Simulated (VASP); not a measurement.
# BePd (P4/mmm) in VASP: further runs

Runs on BePd. Level: PBEsol. Tasks: single point.

Program: VASP 6.6.1. These are calculated values, not measurements. Logs are shortened: lines on timing, memory, paths and dates and some standing lists are left out, and cuts for length are marked.

## 1. The cell of the first run

Symmetry: P4/mmm, No. 123, tetragonal system. Conventional cell: a = 2.855 Å, b = 2.855 Å, c = 2.897 Å, α = 90.00°, β = 90.00°, γ = 90.00°. Be (site symmetry 4/mmm) has 8 Pd at 2.48 Å and 4 Be at 2.86 Å as nearest neighbours. Pd (site symmetry 4/mmm) is surrounded by 8 Be at 2.48 Å and 4 Pd at 2.86 Å.

## 2. Single point, PBEsol (strain +0.015 along x and y, +0.030 along z, atoms carried along)

The input, INCAR:

```
ALGO = Normal ; EDIFF = 1E-7
ENCUT = 520 ; GGA = PS
ISIF = 2 ; ISMEAR = 0
LASPH = T ; LCHARG = T
LELF = T ; LREAL = F
LVHAR = T ; LWAVE = F
NBANDS = 13 ; NELM = 60
PREC = Accurate ; SIGMA = 0.15
```

The input, KPOINTS:

```
k-points
0
Gamma
  16 16 16
```

The input, POSCAR:

```
BePd
1.0
    2.8551950000      0.0000000000      0.0000000000
    0.0000000000      2.8551950000      0.0000000000
    0.0000000000      0.0000000000      2.8973900000
Be Pd
1 1
Direct
    0.0000000000      0.0000000000      0.0000000000
    0.5000000000      0.5000000000      0.5000000000
```

Potentials or basis: VASP PAW PBE potentials, release 64 (Be, Pd).

Run with:

```sh
> cat potpaw_PBE.64/Be/POTCAR potpaw_PBE.64/Pd/POTCAR > POTCAR
> mpirun -np 1 vasp_std > vasp.out
```

OUTCAR:

```text
EDIFF = 1E-7
   ENCUT = 520
   GGA = PS
   ISIF = 2
   ISMEAR = 0
   LASPH = T
   LREAL = F
   NELM = 60
   PREC = Accurate

 ion  position               nearest neighbor table
   1  0.000  0.000  0.000-   2 2.48   2 2.48   2 2.48   2 2.48   2 2.48   2 2.48   2 2.48   2 2.48

   2  0.500  0.500  0.500-   1 2.48   1 2.48   1 2.48   1 2.48   1 2.48   1 2.48   1 2.48   1 2.48

  LATTYP: Found a simple tetragonal cell.
 ALAT       =     2.8551950000
 C/A-ratio  =     1.0147783251

  Lattice vectors:

 A1 = (   2.8551950000,   0.0000000000,   0.0000000000)
 A2 = (   0.0000000000,   2.8551950000,   0.0000000000)
 A3 = (   0.0000000000,   0.0000000000,   2.8973900000)

Analysis of symmetry for initial positions (statically):
=====================================================================
 Subroutine PRICEL returns:
 Original cell was already a primitive cell.

 Routine SETGRP: Setting up the symmetry group for a
 simple tetragonal supercell.

 Subroutine GETGRP returns: Found 16 space group operations
 (whereof 16 operations were pure point group operations)
 out of a pool of 16 trial point group operations.

The static configuration has the point symmetry D_4h.

Analysis of symmetry for dynamics (positions and initial velocities):
=====================================================================
 Subroutine PRICEL returns:
 Original cell was already a primitive cell.

 Routine SETGRP: Setting up the symmetry group for a
 simple tetragonal supercell.

 Subroutine GETGRP returns: Found 16 space group operations
 (whereof 16 operations were pure point group operations)
 out of a pool of 16 trial point group operations.

The dynamic configuration has the point symmetry D_4h.

 Subroutine INISYM returns: Found 16 space group operations
 (whereof 16 operations are pure point group operations),
 and found     1 'primitive' translations

----------------------------------------------------------------------------------------

                                     Primitive cell

  volume of cell :      23.6199

  direct lattice vectors                    reciprocal lattice vectors
     2.855195000  0.000000000  0.000000000     0.350238775  0.000000000  0.000000000
     0.000000000  2.855195000  0.000000000     0.000000000  0.350238775  0.000000000
     0.000000000  0.000000000  2.897390000     0.000000000  0.000000000  0.345138211

  length of vectors
     2.855195000  2.855195000  2.897390000     0.350238775  0.350238775  0.345138211

  position of ions in fractional coordinates (direct lattice)
     0.000000000  0.000000000  0.000000000
     0.500000000  0.500000000  0.500000000

  ion indices of the primitive-cell ions
   primitive index   ion index
                 1           1
                 2           2

----------------------------------------------------------------------------------------

 KPOINTS: k-points

Automatic generation of k-mesh.
 Grid dimensions read from file:
 generate k-points for:   16   16   16

 Generating k-lattice:

  Cartesian coordinates                     Fractional coordinates (reciprocal lattice)
     0.021889923  0.000000000  0.000000000     0.062500000  0.000000000  0.000000000
     0.000000000  0.021889923  0.000000000     0.000000000  0.062500000  0.000000000
     0.000000000  0.000000000  0.021571138     0.000000000  0.000000000  0.062500000

  Length of vectors
     0.021889923  0.021889923  0.021571138

  Shift w.r.t. Gamma in fractional coordinates (k-lattice)
     0.000000000  0.000000000  0.000000000

 Subroutine IBZKPT returns following result:
 ===========================================

 Found    405 irreducible k-points:

 Following reciprocal coordinates:
            Coordinates               Weight
  0.000000  0.000000  0.000000      1.000000
  0.062500  0.000000  0.000000      4.000000
  0.125000  0.000000  0.000000      4.000000
  0.187500  0.000000  0.000000      4.000000
  0.250000  0.000000  0.000000      4.000000
  0.312500  0.000000  0.000000      4.000000
[... 16 lines left out ...]
  0.437500  0.125000  0.000000      8.000000
  0.500000  0.125000  0.000000      4.000000
 [... further k-points ...]
   k-points           NKPTS =    405   k-points in BZ     NKDIM =    405   number of bands    NBANDS=     13
   number of dos      NEDOS =    301   number of ions     NIONS =      2
   total plane-waves  NPLWV =  13824
   dimension x,y,z NGX =    24 NGY =   24 NGZ =   24
   dimension x,y,z NGXF=    48 NGYF=   48 NGZF=   48
   ions per type =               1   1
   NGX,Y,Z   is equivalent  to a cutoff of  13.97, 13.97, 13.77 a.u.
   NGXF,Y,Z  is equivalent  to a cutoff of  27.95, 27.95, 27.54 a.u.
 SYSTEM =  unknown system
   PREC   = accura    normal or accurate (medium, high low for compatibility)
   ISTART =      0    job   : 0-new  1-cont  2-samecut
   ICHARG =      2    charge: 1-file 2-atom 10-const
   ISPIN  =      1    spin polarized calculation?
   LNONCOLLINEAR =      F non collinear calculations
   LSORBIT =      F    spin-orbit coupling
   LASPH  =      T    aspherical Exc in radial PAW
   ENCUT  =  520.0 eV  38.22 Ry    6.18 a.u.   5.31  5.31  5.39*2*pi/ulx,y,z
   NELM   =     60;   NELMIN=  2; NELMDL= -5     # of ELM steps
   EDIFF  = 0.1E-06   stopping-criterion for ELM
   LREAL  =      F    real-space projection
   EDIFFG = 0.1E-05   stopping-criterion for IOM
   NSW    =      0    number of steps for IOM
   IBRION =     -1    ionic relax: 0-MD 1-quasi-New 2-CG
   NFREE  =      0    steps in history (QN), initial steepest desc. (CG)
   ISIF   =      2    stress and relaxation
   ISYM   =      2    0-nonsym 1-usesym 2-fastsym
   POTIM  = 0.5000    time-step for ionic-motion
   TEBEG  =    0.0;   TEEND  =   0.0 temperature during run
   PSTRESS=    0.0 pullay stress
   NELECT =      12.0000    total number of electrons
   NUPDOWN=      -1.0000    fix difference up-down
   EMIN   =  10.00;   EMAX   =-10.00  energy-range for DOS
   EFERMI =   0.00;   METHOD = LEGACY
   ISMEAR =     0;   SIGMA  =   0.15  broadening in eV -4-tet -1-fermi 0-gaus
   EFERMI_NEDOS =   21; number of points for ismear=-14 and -15
   IALGO  =     38    algorithm
   IMIX   =      4    mixing-type and parameters
     AMIX     =   0.40;   BMIX     =  1.00
     AMIX_MAG =   1.60;   BMIX_MAG =  1.00
  volume/ion in A,a.u.               =      11.81        79.70
  Fermi-wavevector in a.u.,A,eV,Ry     =   1.306298  2.468546 23.217194  1.706416
  Thomas-Fermi vector in A             =   2.437110
   LORBIT       =      0    0 simple, 1 ext, 2 COOP (PROOUT), +10 PAW based schemes
   GGA     = PS    functional components
   LHFCALC =     F    Hartree Fock is set to
   AEXX    =    0.0000 exact exchange contribution
   IVDW    =     0    specifies the selected vdW correction
   LEPSILON=     F    determine dielectric tensor
   LRPA    =     F    only Hartree local field effects (RPA)
 non-spin polarized calculation
 Gauss-broadening in eV      SIGMA  =   0.15
  energy-cutoff  :      520.00
  volume of cell :       23.62
 maximum number of plane-waves:       653
 NGX is ok and might be reduce to    24
   NGX = 11   NGY = 11   NGZ = 11

 number of electron      11.9999998 magnetization

 Free energy of the ion-electron system (eV)
  ---------------------------------------------------
  ext. energy  EPLUGINS =         0.00000000
  ---------------------------------------------------
  free energy    TOTEN  =       -11.14629902 eV

  energy without entropy =      -11.13634516  energy(sigma->0) =      -11.14132209

 E-fermi :   8.9226     XC(G=0): -12.1984

 val. band max:        8.9168824085   @ k =   0.5000   0.1250   0.0000
 cond. band min:       8.9230751366   @ k =   0.5000   0.0625   0.1250
 fundamental gap:      0.0061927282
 Fermi energy:         8.9226210004

 k-point     1 :       0.0000    0.0000    0.0000
  band No.  band energies     occupation
      1      -0.3076      2.00000
      2       3.7314      2.00000
      3       3.7774      2.00000
      4       6.7127      2.00000
      5       6.7127      2.00000
      6       6.7707      2.00000
      7      13.9514      0.00000
      8      14.3638      0.00000
      9      14.3638      0.00000
     10      22.6576      0.00000
     11      22.8358      0.00000
     12      24.7528      0.00000
     13      31.7997      0.00000

 k-point     2 :       0.0625    0.0000    0.0000
  band No.  band energies     occupation
      1      -0.2345      2.00000
      2       3.7609      2.00000
      3       3.8015      2.00000
      4       6.6399      2.00000
      5       6.7025      2.00000
      6       6.7177      2.00000
      7      14.0593      0.00000
      8      14.0908      0.00000
      9      14.4971      0.00000
     10      22.5824      0.00000
     11      23.0757      0.00000
     12      24.8359      0.00000
     13      31.5744      0.00000

 k-point     3 :       0.1250    0.0000    0.0000
  band No.  band energies     occupation
      1      -0.0199      2.00000
      2       3.8221      2.00000
      3       3.8941      2.00000
      4       6.4431      2.00000
      5       6.5174      2.00000
      6       6.7321      2.00000
      7      13.2869      0.00000
      8      14.4876      0.00000
      9      14.8775      0.00000
     10      22.3039      0.00000
     11      23.5377      0.00000
     12      25.2444      0.00000
     13      30.3230      0.00000
[... 305 lines left out ...]
 k-point    23 :       0.4375    0.1250    0.0000
  band No.  band energies     occupation
      1       2.4923      2.00000
      2       4.0427      2.00000
      3       4.3873      2.00000
      4       5.3480      2.00000
      5       5.8452      2.00000
      6       6.6599      2.00000
      7       9.1329      0.04738
      8      17.1306      0.00000
      9      18.2265      0.00000
     10      20.6512      0.00000
     11      22.0539      0.00000
     12      23.8391      0.00000
     13      24.7585      0.00000

 k-point    24 :       0.5000    0.1250    0.0000
  band No.  band energies     occupation
      1       2.6880      2.00000
      2       3.9350      2.00000
      3       4.4000      2.00000
      4       5.3045      2.00000
      5       5.9187      2.00000
      6       6.6672      2.00000
      7       8.9169      1.04315
      8      17.3876      0.00000
      9      18.4690      0.00000
     10      20.4940      0.00000
     11      21.8167      0.00000
     12      23.5112      0.00000
     13      24.7164      0.00000

 [... further k-points ...]
[... 5 lines left out ...]
  --------------------------------------------------------------------------------------
  -------------------------------------------------------------------------------------
  Total       -1.7846412     -1.7846412     -1.7605311      0.0000000     -0.0000000      0.0000000
  in kB     -121.0550715   -121.0550715   -119.4196436      0.0000000     -0.0000000      0.0000000
  external PRESSURE =    -120.5099288 kB  Pullay stress =       0.0000000 kB

 VOLUME and BASIS-vectors are now :
 -----------------------------------------------------------------------------
  energy-cutoff  :      520.00
  volume of cell :       23.62
      direct lattice vectors                 reciprocal lattice vectors
     2.855195000  0.000000000  0.000000000     0.350238775  0.000000000  0.000000000
     0.000000000  2.855195000  0.000000000     0.000000000  0.350238775  0.000000000
     0.000000000  0.000000000  2.897390000     0.000000000  0.000000000  0.345138211

 POSITION                                       TOTAL-FORCE (eV/Angst)
 -----------------------------------------------------------------------------------
      0.00000      0.00000      0.00000         0.000000      0.000000      0.000000
      1.42760      1.42760      1.44870         0.000000      0.000000      0.000000
 -----------------------------------------------------------------------------------
    total drift:                                0.000000     -0.000000     -0.000000

  FREE ENERGIE OF THE ION-ELECTRON SYSTEM (eV)
  ---------------------------------------------------
  free  energy   TOTEN  =       -11.1462990216 eV

  energy  without entropy=      -11.1363451571  energy(sigma->0) =      -11.14132209
```

It took 62 s on 1 thread of Intel Xeon Platinum 8375C at 2.90GHz (Ice Lake), shared host; peak memory 0.24 GiB.

What came out:

| Property | Result |
| --- | --- |
| Free energy | -11.1463 eV |
| Pressure | -12.1 GPa |
| Band gap on the k mesh | none (metal or under the smearing width) |

Levels at points of the mesh, in eV from the Fermi level:
```
           k point  band 2  band 3  band 4  band 5  band 6  band 7  band 8  band 9  band 10  band 11
(0.00, 0.00, 0.00)   -5.19   -5.15   -2.21   -2.21   -2.15    5.03    5.44    5.44    13.73    13.91
(0.50, 0.00, 0.00)   -4.70   -4.43   -3.69   -3.56   -2.08    0.01    9.73    9.94    11.32    13.92
(0.50, 0.50, 0.00)   -4.45   -3.17   -3.17   -1.59   -1.59   -1.20    5.23    5.70     8.45    15.17
(0.00, 0.00, 0.50)   -4.78   -4.57   -3.54   -3.54   -2.04   -0.19    9.88    9.88    11.41    14.32
(0.50, 0.00, 0.50)   -4.56   -3.11   -3.05   -1.71   -1.64   -1.27    5.03    5.57     8.71    15.46
(0.50, 0.50, 0.50)   -5.90   -5.90   -1.21   -1.14    4.53    5.43    5.44    5.44     6.38     6.38
```

Caveat: the PAW data sets were made with another functional, which shifts forces and pressure a little.

## 3. Single point, PBEsol (strain +0.030 along x and y, +0.015 along z, atoms carried along)

The input, INCAR:

```
ALGO = Normal
EDIFF = 1E-6
ENCUT = 520
GGA = PS
ISIF = 2
ISMEAR = 0
LASPH = True
LCHARG = False
LREAL = False
LWAVE = False
NBANDS = 13
NELM = 80
PREC = Accurate
SIGMA = 0.15
```

KPOINTS is that of step 2.

The input, POSCAR:

```
BePd
1.0
    2.8973900000      0.0000000000      0.0000000000
    0.0000000000      2.8973900000      0.0000000000
    0.0000000000      0.0000000000      2.8551950000
Be Pd
1 1
Direct
    0.0000000000      0.0000000000      0.0000000000
    0.5000000000      0.5000000000      0.5000000000
```

Potentials or basis: VASP PAW PBE potentials, release 64 (Be, Pd).

Run with:

```sh
> cat potpaw_PBE.64/Be/POTCAR potpaw_PBE.64/Pd/POTCAR > POTCAR
> mpirun -np 1 vasp_std > vasp.out
```

OUTCAR:

```text
EDIFF = 1E-6
   ENCUT = 520
   GGA = PS
   ISIF = 2
   ISMEAR = 0
   LASPH = True
   LREAL = False
   NELM = 80
   PREC = Accurate

 ion  position               nearest neighbor table
   1  0.000  0.000  0.000-   2 2.50   2 2.50   2 2.50   2 2.50   2 2.50   2 2.50   2 2.50   2 2.50

   2  0.500  0.500  0.500-   1 2.50   1 2.50   1 2.50   1 2.50   1 2.50   1 2.50   1 2.50   1 2.50

  LATTYP: Found a simple tetragonal cell.
 ALAT       =     2.8973900000
 C/A-ratio  =     0.9854368932

  Lattice vectors:

 A1 = (   2.8973900000,   0.0000000000,   0.0000000000)
 A2 = (   0.0000000000,   2.8973900000,   0.0000000000)
 A3 = (   0.0000000000,   0.0000000000,   2.8551950000)

Analysis of symmetry for initial positions (statically):
=====================================================================
 Subroutine PRICEL returns:
 Original cell was already a primitive cell.

 Routine SETGRP: Setting up the symmetry group for a
 simple tetragonal supercell.

 Subroutine GETGRP returns: Found 16 space group operations
 (whereof 16 operations were pure point group operations)
 out of a pool of 16 trial point group operations.

[... 169 lines left out ...]
 Fermi energy:         8.7169545903

 k-point     1 :       0.0000    0.0000    0.0000
  band No.  band energies     occupation
      1      -0.4024      2.00000
      2       3.6288      2.00000
      3       3.6751      2.00000
      4       6.5191      2.00000
      5       6.5791      2.00000
      6       6.5791      2.00000
      7      13.8632      0.00000
      8      13.8632      0.00000
      9      14.2749      0.00000
     10      22.3728      0.00000
     11      22.4931      0.00000
     12      24.3093      0.00000
     13      31.5576      0.00000
[... 354 lines left out ...]
  band No.  band energies     occupation
      1       2.5401      2.00000
      2       3.7370      2.00000
      3       4.2213      2.00000
      4       5.3369      2.00000
      5       5.6716      2.00000
      6       6.5405      2.00000
      7       8.5716      1.82954
      8      16.9463      0.00000
      9      18.4359      0.00000
     10      19.9368      0.00000
     11      21.7479      0.00000
     12      23.7781      0.00000
     13      24.2836      0.00000

 [... further k-points ...]
[... 5 lines left out ...]
  --------------------------------------------------------------------------------------
  -------------------------------------------------------------------------------------
  Total       -2.0969327     -2.0969327     -2.0578840      0.0000000     -0.0000000      0.0000000
  in kB     -140.1668745   -140.1668745   -137.5567132      0.0000000     -0.0000000      0.0000000
  external PRESSURE =    -139.2968207 kB  Pullay stress =       0.0000000 kB

 VOLUME and BASIS-vectors are now :
 -----------------------------------------------------------------------------
  energy-cutoff  :      520.00
  volume of cell :       23.97
      direct lattice vectors                 reciprocal lattice vectors
     2.897390000  0.000000000  0.000000000     0.345138211  0.000000000  0.000000000
     0.000000000  2.897390000  0.000000000     0.000000000  0.345138211  0.000000000
     0.000000000  0.000000000  2.855195000     0.000000000  0.000000000  0.350238775

 POSITION                                       TOTAL-FORCE (eV/Angst)
 -----------------------------------------------------------------------------------
      0.00000      0.00000      0.00000         0.000000      0.000000      0.000000
      1.44870      1.44870      1.42760         0.000000      0.000000      0.000000
 -----------------------------------------------------------------------------------
    total drift:                                0.000000     -0.000000     -0.000000

  FREE ENERGIE OF THE ION-ELECTRON SYSTEM (eV)
  ---------------------------------------------------
  free  energy   TOTEN  =       -11.1178687898 eV

  energy  without entropy=      -11.1078472043  energy(sigma->0) =      -11.11285800
```

OSZICAR:

```text
N       E                     dE             d eps       ncg     rms          rms(c)
DAV:   1     0.454683645588E+02    0.45468E+02   -0.62200E+03 10650   0.866E+02
DAV:   2    -0.109892033735E+02   -0.56458E+02   -0.52592E+02 12435   0.181E+02
DAV:   3    -0.119899790105E+02   -0.10008E+01   -0.99840E+00 12955   0.245E+01
DAV:   4    -0.119961358753E+02   -0.61569E-02   -0.61562E-02 12620   0.220E+00
DAV:   5    -0.119962608121E+02   -0.12494E-03   -0.12494E-03 13191   0.307E-01    0.900E+00
DAV:   6    -0.112631816302E+02    0.73308E+00   -0.80169E+00 11800   0.202E+01    0.302E+00
DAV:   7    -0.111318026933E+02    0.13138E+00   -0.70530E-01 11500   0.654E+00    0.140E+00
DAV:   8    -0.111192414252E+02    0.12561E-01   -0.47349E-03 12475   0.517E-01    0.422E-01
DAV:   9    -0.111178614604E+02    0.13800E-02   -0.12501E-03 13649   0.241E-01    0.193E-02
DAV:  10    -0.111178693720E+02   -0.79117E-05   -0.23700E-05 12686   0.409E-02    0.104E-02
DAV:  11    -0.111178687898E+02    0.58224E-06   -0.43459E-07  8739   0.624E-03
   1 F= -.11117869E+02 E0= -.11112858E+02  d E =-.100216E-01
```

It took 51 s on 1 thread of Intel Xeon Platinum 8375C at 2.90GHz (Ice Lake), shared host; peak memory 0.25 GiB.

What came out:

```
Free energy            : -11.1179 eV
Pressure               : -13.9 GPa
Band gap on the k mesh : none (metal or under the smearing width)
```

Caveat: the PAW data sets were made with another functional, which shifts forces and pressure a little.
